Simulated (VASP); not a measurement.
# HfBe5 (P6/mmm) in VASP: a series of runs, part 2 of 2

VASP 6.6.1. The steps go on from the part before.

### 3 Relaxation of volume and atoms at fixed shape, PBEsol

This run uses another cell than the first one, of 10.14 Å³/atom.

Input file INCAR:

```
PREC     = Accurate       # precision mode
ENCUT    = 600            # plane-wave cutoff, eV
EDIFF    = 1E-7           # SCF threshold, eV
ISMEAR   = -1             # smearing method
SIGMA    = 0.1            # smearing width, eV
LREAL    = F              # projectors in reciprocal space
LASPH    = T              # aspherical terms in the spheres
NELM     = 120            # most SCF steps
ALGO     = Normal         # electronic algorithm
ISIF     = 8              # what is computed and relaxed
LWAVE    = F              # write WAVECAR
LCHARG   = F              # write CHGCAR
GGA      = PS             # functional
IBRION   = 2              # ionic algorithm
NSW      = 50             # ionic steps
EDIFFG   = -0.02          # ionic threshold
GGA_COMPAT= F            
NELMIN   = 4
```

Input file KPOINTS:

```
regular mesh
0
Gamma
  6 6 7
```

Input file POSCAR:

```
HfBe5
1.0
    4.5194020000      0.0000000000      0.0000000000
   -2.2597010000      3.9139169419      0.0000000000
    0.0000000000      0.0000000000      3.4396900000
Hf Be
1 5
Direct
    0.0000000000      0.0000000000      0.0000000000
    0.3333330000      0.6666670000      0.0000000000
    0.6666670000      0.3333330000      0.0000000000
    0.5000000000      0.0000000000      0.5000000000
    0.5000000000      0.5000000000      0.5000000000
    1.0000000000      0.5000000000      0.5000000000
```

Potentials or basis: VASP PAW PBE potentials, release 64 (Hf_pv, Be).

Started as:

```bash
> cat potpaw_PBE.64/Hf_pv/POTCAR potpaw_PBE.64/Be/POTCAR > POTCAR
> mpirun -np 1 vasp_std > vasp.out
```

OUTCAR:

```text
PREC = Accurate
   ENCUT = 600
   EDIFF = 1E-7
   ISMEAR = -1
   LREAL = F
   LASPH = T
   NELM = 120
   ISIF = 8
   GGA = PS
   IBRION = 2
   NSW = 50
   EDIFFG = -0.02
   NELMIN = 4

 ion  position               nearest neighbor table
   1  0.000  0.000  0.000-   2 2.61   3 2.61   2 2.61   3 2.61   3 2.61   2 2.61   5 2.84   6 2.84
                             5 2.84   6 2.84   6 2.84   6 2.84   5 2.84   5 2.84   4 2.84   4 2.84
   2  0.333  0.667  0.000-   4 2.16   4 2.16   6 2.16   6 2.16   5 2.16   5 2.16   1 2.61   1 2.61
                             1 2.61
   3  0.667  0.333  0.000-   4 2.16   4 2.16   6 2.16   6 2.16   5 2.16   5 2.16   1 2.61   1 2.61
                             1 2.61
   4  0.500  0.000  0.500-   2 2.16   3 2.16   2 2.16   3 2.16   5 2.26   6 2.26   5 2.26   6 2.26
                             1 2.84   1 2.84   1 2.84   1 2.84
   5  0.500  0.500  0.500-   2 2.16   3 2.16   2 2.16   3 2.16   4 2.26   4 2.26   6 2.26   6 2.26
                             1 2.84   1 2.84   1 2.84   1 2.84
   6  0.000  0.500  0.500-   2 2.16   3 2.16   2 2.16   3 2.16   4 2.26   4 2.26   5 2.26   5 2.26
                             1 2.84   1 2.84   1 2.84   1 2.84

  LATTYP: Found a hexagonal cell.
 ALAT       =     4.5194020000
 C/A-ratio  =     0.7610940562

  Lattice vectors:

 A1 = (   4.5194020000,   0.0000000000,   0.0000000000)
 A2 = (  -2.2597010000,   3.9139169419,   0.0000000000)
 A3 = (   0.0000000000,   0.0000000000,   3.4396900000)

Analysis of symmetry for initial positions (statically):
=====================================================================
 Subroutine PRICEL returns:
 Original cell was already a primitive cell.

 Routine SETGRP: Setting up the symmetry group for a
 hexagonal supercell.

 Subroutine GETGRP returns: Found 24 space group operations
 (whereof 24 operations were pure point group operations)
 out of a pool of 24 trial point group operations.

The static configuration has the point symmetry D_6h.

Analysis of symmetry for dynamics (positions and initial velocities):
=====================================================================
 Subroutine PRICEL returns:
 Original cell was already a primitive cell.

 Routine SETGRP: Setting up the symmetry group for a
 hexagonal supercell.

 Subroutine GETGRP returns: Found 24 space group operations
 (whereof 24 operations were pure point group operations)
 out of a pool of 24 trial point group operations.

The dynamic configuration has the point symmetry D_6h.

 Subroutine INISYM returns: Found 24 space group operations
 (whereof 24 operations are pure point group operations),
 and found     1 'primitive' translations

----------------------------------------------------------------------------------------

                                     Primitive cell

  volume of cell :      60.8432

  direct lattice vectors                    reciprocal lattice vectors
     4.519402000  0.000000000  0.000000000     0.221268212  0.127749262  0.000000000
    -2.259701000  3.913916942  0.000000000     0.000000000  0.255498524  0.000000000
     0.000000000  0.000000000  3.439690000     0.000000000  0.000000000  0.290723873

  length of vectors
     4.519402000  4.519402000  3.439690000     0.255498524  0.255498524  0.290723873

  position of ions in fractional coordinates (direct lattice)
     0.000000000  0.000000000  0.000000000
     0.333333000  0.666667000  0.000000000
[... 80 lines left out ...]
   LNONCOLLINEAR =      F non collinear calculations
   LSORBIT =      F    spin-orbit coupling
   LASPH  =      T    aspherical Exc in radial PAW
   ENCUT  =  600.0 eV  44.10 Ry    6.64 a.u.   9.03  9.03  6.87*2*pi/ulx,y,z
   NELM   =    120;   NELMIN=  4; NELMDL= -5     # of ELM steps
   EDIFF  = 0.1E-06   stopping-criterion for ELM
   LREAL  =      F    real-space projection
   EDIFFG = -.2E-01   stopping-criterion for IOM
   NSW    =     50    number of steps for IOM
   IBRION =      2    ionic relax: 0-MD 1-quasi-New 2-CG
   NFREE  =      1    steps in history (QN), initial steepest desc. (CG)
   ISIF   =      8    stress and relaxation
   ISYM   =      2    0-nonsym 1-usesym 2-fastsym
   POTIM  = 0.5000    time-step for ionic-motion
   TEBEG  =    0.0;   TEEND  =   0.0 temperature during run
   PSTRESS=    0.0 pullay stress
   NELECT =      20.0000    total number of electrons
   NUPDOWN=      -1.0000    fix difference up-down
   EMIN   =  10.00;   EMAX   =-10.00  energy-range for DOS
   EFERMI =   0.00;   METHOD = LEGACY
   ISMEAR =    -1;   SIGMA  =   0.10  broadening in eV -4-tet -1-fermi 0-gaus
   EFERMI_NEDOS =   21; number of points for ismear=-14 and -15
   IALGO  =     38    algorithm
   IMIX   =      4    mixing-type and parameters
     AMIX     =   0.40;   BMIX     =  1.00
     AMIX_MAG =   1.60;   BMIX_MAG =  1.00
  volume/ion in A,a.u.               =      10.14        68.43
  Fermi-wavevector in a.u.,A,eV,Ry     =   1.129833  2.135075 17.368140  1.276522
  Thomas-Fermi vector in A             =   2.266528
   LORBIT       =      0    0 simple, 1 ext, 2 COOP (PROOUT), +10 PAW based schemes
   GGA     = PS    functional components
   LHFCALC =     F    Hartree Fock is set to
   AEXX    =    0.0000 exact exchange contribution
   IVDW    =     0    specifies the selected vdW correction
   LEPSILON=     F    determine dielectric tensor
   LRPA    =     F    only Hartree local field effects (RPA)
 conjugate gradient relaxation of ions
 non-spin polarized calculation
  energy-cutoff  :      600.00
  volume of cell :       60.84
 maximum number of plane-waves:      2058
   NGX = 19   NGY = 19   NGZ = 13

--------------------------------------- Ionic step        1  -------------------------------------------

 number of electron      19.9999999 magnetization

 Free energy of the ion-electron system (eV)
  ---------------------------------------------------
  ext. energy  EPLUGINS =         0.00000000
  ---------------------------------------------------
  free energy    TOTEN  =       -31.90117111 eV

  energy without entropy =      -31.86744947  energy(sigma->0) =      -31.88431029

------------------------ aborting loop because EDIFF is reached ----------------------------------------

  FORCE on cell =-STRESS in cart. coord.  units (eV):
  Direction    XX          YY          ZZ          XY          YZ          ZX
  --------------------------------------------------------------------------------------
  -------------------------------------------------------------------------------------
  Total       -0.7603137     -0.7603137     -0.6445660     -0.0000000     -0.0000000      0.0000000
  in kB      -20.0212663    -20.0212663    -16.9732924     -0.0000000     -0.0000000      0.0000000
  external PRESSURE =     -19.0052750 kB  Pullay stress =       0.0000000 kB
[... 67 lines left out ...]
--------------------------------------- Ionic step        3  -------------------------------------------

 number of electron      19.9999999 magnetization

 Free energy of the ion-electron system (eV)
  ---------------------------------------------------
  ext. energy  EPLUGINS =         0.00000000
  ---------------------------------------------------
  free energy    TOTEN  =       -31.90644678 eV

  energy without entropy =      -31.87331498  energy(sigma->0) =      -31.88988088

 E-fermi :   5.6778     XC(G=0): -11.0211

 val. band max:        5.6653235156   @ k =   0.5000   0.0000   0.0000
 cond. band min:       5.7172914830   @ k =   0.0000   0.0000   0.1429
 fundamental gap:      0.0519679673
 Fermi energy:         5.6777648641

 k-point     1 :       0.0000    0.0000    0.0000
  band No.  band energies     occupation
      1     -24.4943      2.00000
      2     -24.4943      2.00000
      3     -24.2639      2.00000
      4      -3.8855      2.00000
      5       2.2101      2.00000
      6       2.2155      2.00000
      7       2.2155      2.00000
      8       4.2432      2.00000
      9       4.5847      1.99996
     10       4.8744      1.99935
     11       4.8744      1.99935
     12       8.6279      0.00000
     13       8.6279      0.00000
     14      10.3649      0.00000
[... 377 lines left out ...]
      1     -24.4862      2.00000
      2     -24.4767      2.00000
      3     -24.4580      2.00000
      4      -1.1579      2.00000
      5      -0.0156      2.00000
      6       1.0756      2.00000
      7       2.1402      2.00000
      8       3.2602      2.00000
      9       3.8874      2.00000
     10       4.0350      2.00000
     11       6.5958      0.00021
     12       7.6062      0.00000
     13       9.1394      0.00000
     14      10.8976      0.00000

 [... further k-points ...]

------------------------ aborting loop because EDIFF is reached ----------------------------------------

  FORCE on cell =-STRESS in cart. coord.  units (eV):
  Direction    XX          YY          ZZ          XY          YZ          ZX
  --------------------------------------------------------------------------------------
  -------------------------------------------------------------------------------------
  Total       -0.0267289     -0.0267289      0.0598661      0.0000000     -0.0000000      0.0000000
  in kB       -0.7141496     -0.7141496      1.5995188      0.0000000     -0.0000000      0.0000000
  external PRESSURE =       0.0570732 kB  Pullay stress =       0.0000000 kB
[... 21 lines left out ...]
  FREE ENERGIE OF THE ION-ELECTRON SYSTEM (eV)
  ---------------------------------------------------
  free  energy   TOTEN  =       -31.9064467780 eV

  energy  without entropy=      -31.8733149772  energy(sigma->0) =      -31.88988088

 reached required accuracy - stopping structural energy minimisation
```

Wall time 88 s (1 thread of Intel Xeon 8481C, shared host); peak memory 0.21 GiB.

What came out:

- Free energy: -31.9064 eV
- Relaxed volume: 9.99 Å³/atom
- Relaxed cell: a = 4.498 Å, b = 4.498 Å, c = 3.423 Å, α = 90.00°, β = 90.00°, γ = 120.00°
- Space group after relaxing (to 0.1 Å): P6/mmm (No. 191)
- Energy gained by relaxing: 0.9 meV/atom
- Ionic steps: 3
- Pressure after relaxing: 0.0 GPa
- Band gap on the k mesh: zero (bands 10 and 11 overlap by 1.28 eV)

Stress tensor (GPa, compression positive):
```
-0.07  0.00  0.00
 0.00 -0.07  0.00
 0.00  0.00  0.16
```

Step by step:
| step | energy change (eV) | largest force (eV/Å) | pressure (GPa) | volume (Å³) |
| --- | --- | --- | --- | --- |
| 1 | 0.0000 | 0.0000 | -1.90 | 60.84 |
| 2 | -0.0051 | 0.0000 | 0.40 | 59.79 |
| 3 | -0.0053 | 0.0000 | 0.01 | 59.97 |

Final structure:
```cif
data_structure
_symmetry_space_group_name_H-M 'P 1'
_symmetry_Int_Tables_number 1
_cell_length_a 4.4976
_cell_length_b 4.4976
_cell_length_c 3.4231
_cell_angle_alpha 90.000
_cell_angle_beta 90.000
_cell_angle_gamma 120.000
_cell_volume 59.97
loop_
_atom_site_label
_atom_site_type_symbol
_atom_site_fract_x
_atom_site_fract_y
_atom_site_fract_z
_atom_site_occupancy
Hf1 Hf 0.00000 0.00000 0.00000 1
Be1 Be 0.33333 0.66667 0.00000 1
Be2 Be 0.66667 0.33333 0.00000 1
Be3 Be 0.50000 0.00000 0.50000 1
Be4 Be 0.50000 0.50000 0.50000 1
Be5 Be 0.00000 0.50000 0.50000 1
```

Caveat: the PAW data sets were made with another functional, which shifts forces and pressure a little; spin-orbit coupling is left out, which moves the levels of the heavy elements.

The gap in the log of VASP goes by the Fermi energy; the results here count the filled bands.